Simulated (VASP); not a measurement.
**SnAu5: molecular dynamics**

How do the atoms of SnAu5 move at these temperatures? The start is a cell from a database of measured crystal structures.

Main program and level: VASP 6.6.1; PBEsol; plane waves and PAW (Au, Sn).

Report form: the programs' logs are mostly left out.

**1. Starting point**

It takes space group R32 (No. 155, trigonal). The conventional cell has a = 5.092 Å, b = 5.092 Å, c = 14.333 Å, α = 90.00°, β = 90.00°, γ = 120.00°. Au has 10 Au at 2.88 to 2.97 Å and 2 Sn at 2.94 Å nearest. Nearest to Au lie 9 Au at 2.91 to 2.94 Å and 3 Sn at 2.94 Å. Nearest to Sn lie 12 Au at 2.94 Å. Farther neighbours are not listed.

**2. Relax the host**

First cell and atoms are relaxed at a raised cutoff, so that later runs start from this functional's own cell.

Input file INCAR:

```
SYSTEM = SnAu5
PREC = Accurate
ENCUT = 350
EDIFF = 1E-06
NELM = 120
ISMEAR = 1
SIGMA = 0.15
LREAL = .FALSE.
ALGO = Normal
GGA = PS
NBANDS = 36
LORBIT = 11
LWAVE = .FALSE.
LCHARG = .FALSE.
KPAR = 4
IBRION = 2
NSW = 40
ISIF = 3
EDIFFG = -0.02
POTIM = 0.4
```

Input file POSCAR:

```
SnAu5
1.0
    2.5460000000      1.4699337854      4.7776666667
   -2.5460000000      1.4699337854      4.7776666667
    0.0000000000     -2.9398675707      4.7776666667
Au Sn
5 1
Direct
    0.1736500000      0.8263500000      0.5000000000
    0.8263500000      0.5000000000      0.1736500000
    0.5000000000      0.1736500000      0.8263500000
    0.3307000000      0.3307000000      0.3307000000
    0.6693000000      0.6693000000      0.6693000000
    0.0000000000      0.0000000000      0.0000000000
```

Input file KPOINTS:

```
Automatic mesh
0
Gamma
6 6 6
0 0 0
```

Potentials, in the order of the species: Au and Sn (PBE family, release 64).

On the command line:

```bash
mpirun -np 4 vasp_std
```

Elapsed: 2.1 min, on 4 MPI ranks of AMD EPYC 9R45, shared host; peak memory 0.88 GiB; 8.6 min of CPU time.

This run has no spin polarisation. Its electron count is odd, so without a moment it is a metal by construction. The k-mesh is coarse for a metal. The PAW data sets were made with PBE, which is usual practice but a small mismatch for other functionals. The data set Sn keeps the semicore shell frozen, which is cheaper and a little less accurate. The run keeps the 6 symmetry operations of its start, so it cannot find a distortion of lower symmetry.

Step by step:

```csv
step,energy less that of the first step (eV),largest force (eV/Å),pressure (GPa),volume (Å³)
1,0.0000,0.0561,-0.59,107.28
2,-0.0026,0.0338,0.54,106.46
3,-0.0026,0.0354,0.47,106.52
4,-0.0057,0.0095,0.43,106.54
5,-0.0146,0.0977,0.39,106.61
6,-0.0071,0.2746,0.87,106.67
7,-0.0182,0.1529,0.46,106.64
8,-0.0220,0.1498,-0.03,107.04
9,-0.0228,0.1486,-0.25,107.24
10,-0.0222,0.1459,-0.70,107.65
11,-0.0229,0.1481,-0.36,107.35
12,-0.0252,0.1121,-0.03,107.15
13,-0.0261,0.0704,0.34,106.93
14,-0.0271,0.0338,-0.06,107.23
15,-0.0272,0.0375,-0.16,107.30
16,-0.0275,0.0446,-0.01,107.19
17,-0.0276,0.0505,0.11,107.10
18,-0.0279,0.0402,-0.03,107.19
19,-0.0279,0.0333,-0.12,107.25
20,-0.0281,0.0148,0.02,107.15
```

```csv
"conventional cell, symmetrised",before,after,change
a (Å),5.092,5.180,+1.7 %
b (Å),5.092,5.180,+1.7 %
c (Å),14.333,13.835,-3.5 %
volume (Å³/atom),17.88,17.86,-0.1 %
```

The atoms that moved most (Å, as changes of fractional coordinates times the final cell):

```csv
atom,dx,dy,dz,length
Au4,0.000,0.000,-0.014,0.014
Au5,0.000,0.000,0.014,0.014
Au1,0.011,0.000,0.000,0.011
Au2,-0.006,-0.010,0.000,0.011
Au3,-0.006,0.010,0.000,0.011
```

Final coordinates:

```xyz
6
Lattice="2.5898 1.4952 4.6117 -2.5898 1.4952 4.6117 0.0000 -2.9905 4.6117" Properties=species:S:1:pos:R:3 pbc="T T T"
Au   -1.6790    0.0000    6.9175
Au    0.8395    1.4541    6.9175
Au    0.8395   -1.4541    6.9175
Au    0.0000    0.0000    4.5615
Au    0.0000    0.0000    9.2736
Sn    0.0000    0.0000    0.0000
```

Numbers from this step:

```yaml
electronic_cycles: 124
electrons: 59
free_energy_toten: -24.21 eV
energy_at_zero_smearing: -24.21 eV
fermi_energy: 9.041 eV
labelled_metallic_from_the_levels_on_this_mesh: yes
```

The run ended after 20 ionic steps, 0.028 eV below its first step, once forces and stress met EDIFFG = -0.02.

**3. Molecular dynamics**

System of this step: SnAu5. It takes space group R32 (No. 155, trigonal). Conventional cell: a = 5.180 Å, b = 5.180 Å, c = 13.835 Å, α = 90.00°, β = 90.00°, γ = 120.00°. Nearest to Au lie 10 Au at 2.86 to 3.03 Å and 2 Sn at 2.90 Å. Nearest to Au lie 9 Au at 2.86 to 2.99 Å and 3 Sn at 2.99 Å. Sn has 12 Au at 2.90 to 2.99 Å nearest. Farther neighbours are not listed.

Few k-points, a looser threshold and, at fixed cell, a modest cutoff make many steps affordable, at some cost in the accuracy of forces and more in that of pressure. The electronic smearing is set to the highest ionic temperature of the stage, and to no less than 300 K.

Input file INCAR:

```
SYSTEM = SnAu5
PREC = Normal
ENCUT = 220
EDIFF = 1E-04
NELM = 120
ISMEAR = -1
SIGMA = 0.1379
LREAL = Auto
ALGO = VeryFast
GGA = PS
NBANDS = 146
LWAVE = .FALSE.
LCHARG = .FALSE.
NCORE = 4
IBRION = 0
NSW = 150
POTIM = 2
TEBEG = 1600
TEEND = 1600
ISYM = 0
ISIF = 2
NELMIN = 4
MAXMIX = 40
NBLOCK = 1
RANDOM_SEED = 453228 0 0
NWRITE = 1
MDALGO = 5
CSVR_PERIOD = 20
```

Input file POSCAR:

```
SnAu5
1.0
   -5.1796211168     -2.9904556461      4.6116992793
    5.1796211168     -2.9904556461      4.6116992793
    0.0000000000      5.9809112923      4.6116992793
Au Sn
20 4
Direct
    0.6620787795      0.3379212205      0.5000000000
    0.1620787795      0.8379212205      0.5000000000
    0.1620787795      0.3379212205      0.0000000000
    0.6620787795      0.8379212205      0.0000000000
    0.3379212205      0.5000000000      0.6620787795
    0.8379212205      0.0000000000      0.6620787795
    0.8379212205      0.5000000000      0.1620787795
    0.3379212205      0.0000000000      0.1620787795
    0.5000000000      0.6620787795      0.3379212205
    0.0000000000      0.1620787795      0.3379212205
    0.0000000000      0.6620787795      0.8379212205
    0.5000000000      0.1620787795      0.8379212205
    0.3297042230      0.3297042230      0.3297042230
    0.8297042230      0.8297042230      0.3297042230
    0.8297042230      0.3297042230      0.8297042230
    0.3297042230      0.8297042230      0.8297042230
    0.6702957770      0.6702957770      0.6702957770
    0.1702957770      0.1702957770      0.6702957770
    0.1702957770      0.6702957770      0.1702957770
    0.6702957770      0.1702957770      0.1702957770
    0.0000000000      0.0000000000      0.0000000000
    0.5000000000      0.5000000000      0.0000000000
    0.5000000000      0.0000000000      0.5000000000
    0.0000000000      0.5000000000      0.5000000000
```

Input file KPOINTS:

```
Automatic mesh
0
Gamma
2 2 2
0 0 0
```

On the command line:

```bash
mpirun -np 4 vasp_std
```

Run time: 9.8 min. Hardware: 4 MPI ranks; peak memory 0.61 GiB; 39 min of CPU time.

Rows from the run:

```csv
time (fs),T (K),potential (meV/atom)
2.0,1560,0.0
22.0,1732,17.1
42.0,1235,67.2
62.0,1563,124.2
82.0,1712,172.4
102.0,1495,190.9
122.0,1830,205.5
142.0,1171,243.0
160.0,1297,264.3
180.0,1720,232.8
200.0,1835,219.4
220.0,1560,246.8
240.0,1731,266.9
260.0,1998,260.0
280.0,2159,230.4
300.0,2138,233.3
```

Mean square displacement at the end: Au 0.34 Å², Sn 0.15 Å².

Positions (Å) and forces (eV/Å) at 300.0 fs:

```xyz
24
Lattice="-5.180 -2.990 4.612 5.180 -2.990 4.612 0.000 5.981 4.612" Properties=species:S:1:pos:R:3:forces:R:3 pbc="T T T"
Au   -1.479   -0.006    7.000   -1.986    1.036   -0.781
Au    3.603    0.806    6.654   -0.751    0.201    0.690
Au    1.120    3.975    6.435    1.634   -1.844    2.184
Au    1.260    1.429   11.356   -0.700    0.048    0.918
Au    0.904    1.077    6.753    0.673    0.400    0.272
Au   -4.021    1.369    7.098    0.516    0.479    0.253
Au   -2.231   -2.942    6.974   -0.112   -0.610   -0.557
Au    3.145   -2.472    6.836   -0.883    0.327   -1.032
Au    0.155   -1.886    7.227    2.456   -1.194   -1.438
Au    0.546    1.202    2.408    1.072    0.897   -2.117
Au   -1.121    0.632   12.035   -1.128   -0.476    0.074
Au   -1.377    2.928    6.683   -0.563   -0.874    1.886
Au   -0.516   -0.194    4.179    2.103   -0.952    2.108
Au    0.123   -3.190    9.516   -2.832   -0.719   -0.051
Au   -1.999    1.605    9.170   -0.149    0.361    0.081
Au    2.909    1.626    9.459   -0.452    0.793   -2.534
Au   -0.033   -0.396    9.431   -0.073    1.575    0.764
Au   -0.336    2.802    4.268    0.415   -0.345    0.121
Au    2.083   -1.125    4.848    1.429    1.382   -0.077
Au   -2.786   -1.138    4.640    0.732   -4.189    0.530
Sn    0.218    5.526    4.825   -0.063    2.550   -1.602
Sn    0.305   -2.816    4.544   -1.407   -1.999   -0.320
Sn    2.377   -1.604    9.236    0.375    2.523    0.188
Sn   -2.811   -1.306    9.053   -0.311    0.648    0.479
```

Numbers from this step:

| Property | Result |
| --- | --- |
| electronic cycles | 619 |
| electrons | 236 |
| mean temperature over the second half | 1787 K |
| mean potential energy over the second half | -3.757 eV/atom |

Second half of the stage. Table of pair distribution g(r) by r; read off at these points:

```csv
r (Å),Au-Au,Au-Sn,Sn-Sn
0.04,0,0,0
0.30,0,0,0
0.64,0,0,0
0.90,0,0,0
1.16,0,0,0
1.41,0,0,0
1.76,0,0,0
2.01,0,0,0
2.27,0.03,0,0
2.61,2.81,2.55,0
2.87,1.89,2.17,0
2.96,2.27,3.02,0
3.13,1.3,2.22,0
3.39,0.69,1.61,0
3.73,0.467,0.593,0
3.99,0.432,0.733,0
4.24,0.701,0.444,0.727
4.59,0.891,0.554,0.249
4.84,1.26,1.12,2.01
5.01,1.57,1.38,0.989
5.10,1.12,1.13,3.82
5.36,1.38,1.33,5.25
5.44,1.62,1.22,3.14
5.70,1.18,0.842,3.67
5.96,0.77,0.941,1.29
```

From every step, with the plain mean of all displacements taken off; figures from the saved frames alone differ a little. Table of mean square displacement by time:

```csv
time (fs),Au (Å²),Sn (Å²)
10,0.002,0.0018
20,0.0077,0.0067
30,0.0172,0.0146
40,0.0301,0.0246
50,0.0444,0.0346
60,0.0622,0.0456
70,0.0855,0.0588
80,0.11,0.073
90,0.136,0.0904
100,0.160,0.110
110,0.182,0.135
120,0.207,0.170
130,0.230,0.205
140,0.249,0.236
150,0.266,0.262
160,0.280,0.277
170,0.292,0.280
180,0.303,0.271
190,0.314,0.252
200,0.327,0.226
210,0.337,0.200
220,0.346,0.172
230,0.353,0.144
240,0.358,0.123
250,0.360,0.113
260,0.357,0.113
270,0.353,0.119
280,0.349,0.131
290,0.345,0.142
```

**4. Molecular dynamics, bad settings**

Input file INCAR:

```
SYSTEM = SnAu5
PREC = Normal
ENCUT = 220
EDIFF = 0.1
NELM = 60
ISMEAR = -1
SIGMA = 0.1379
LREAL = Auto
ALGO = Fast
GGA = PS
NBANDS = 146
LWAVE = .FALSE.
LCHARG = .FALSE.
NCORE = 4
IBRION = 0
NSW = 30
POTIM = 2
TEBEG = 600
MDALGO = 1
ANDERSEN_PROB = 0
ISYM = 0
NWRITE = 1
NELMIN = 2
```

POSCAR is that of step 3.

KPOINTS is that of step 3.

On the command line:

```bash
mpirun -np 4 vasp_std
```

Elapsed: 59 s, on 4 MPI ranks; peak memory 0.6 GiB; 3.8 min of CPU time.

The fault in the input: electronic steps stopped far too early. The run ended without an error.

**5. Outcome**

- stage 1 (csvr, 1600 to 1600 K): mean temperature over the second half 1787 K

What this shows: Over the second half of the last stage the temperature averages 1787 K, against a target of 1600 K at its end. The stage lasts 298 fs, and over its second half the mean square displacements average 0.33 Å² for Au and 0.19 Å² for Sn. In the last stage all atoms vibrate about fixed places. The run is short and the cell small, so averages carry sampling noise and a crystal can overheat past its melting point. The mean temperature lies 12 % over its target: the short run had not settled, so its averages are not those of equilibrium. Pair distances beyond half the cell's width count periodic images.

[Lines on the potential files, build, host, timing and source positions are cut from VASP's logs without a mark.]

[Logs are printed without paths, hosts, clocks, repeated set-up lines and the standing remarks that a program may print on its own settings, such as how far it seeks lower states.]

[Hosts, paths, dates, database ids (printed as entryN), source tags and the programs' standing remarks are cut or masked in the printed files.]

[Runs that stopped without an error message from VASP are left out.]
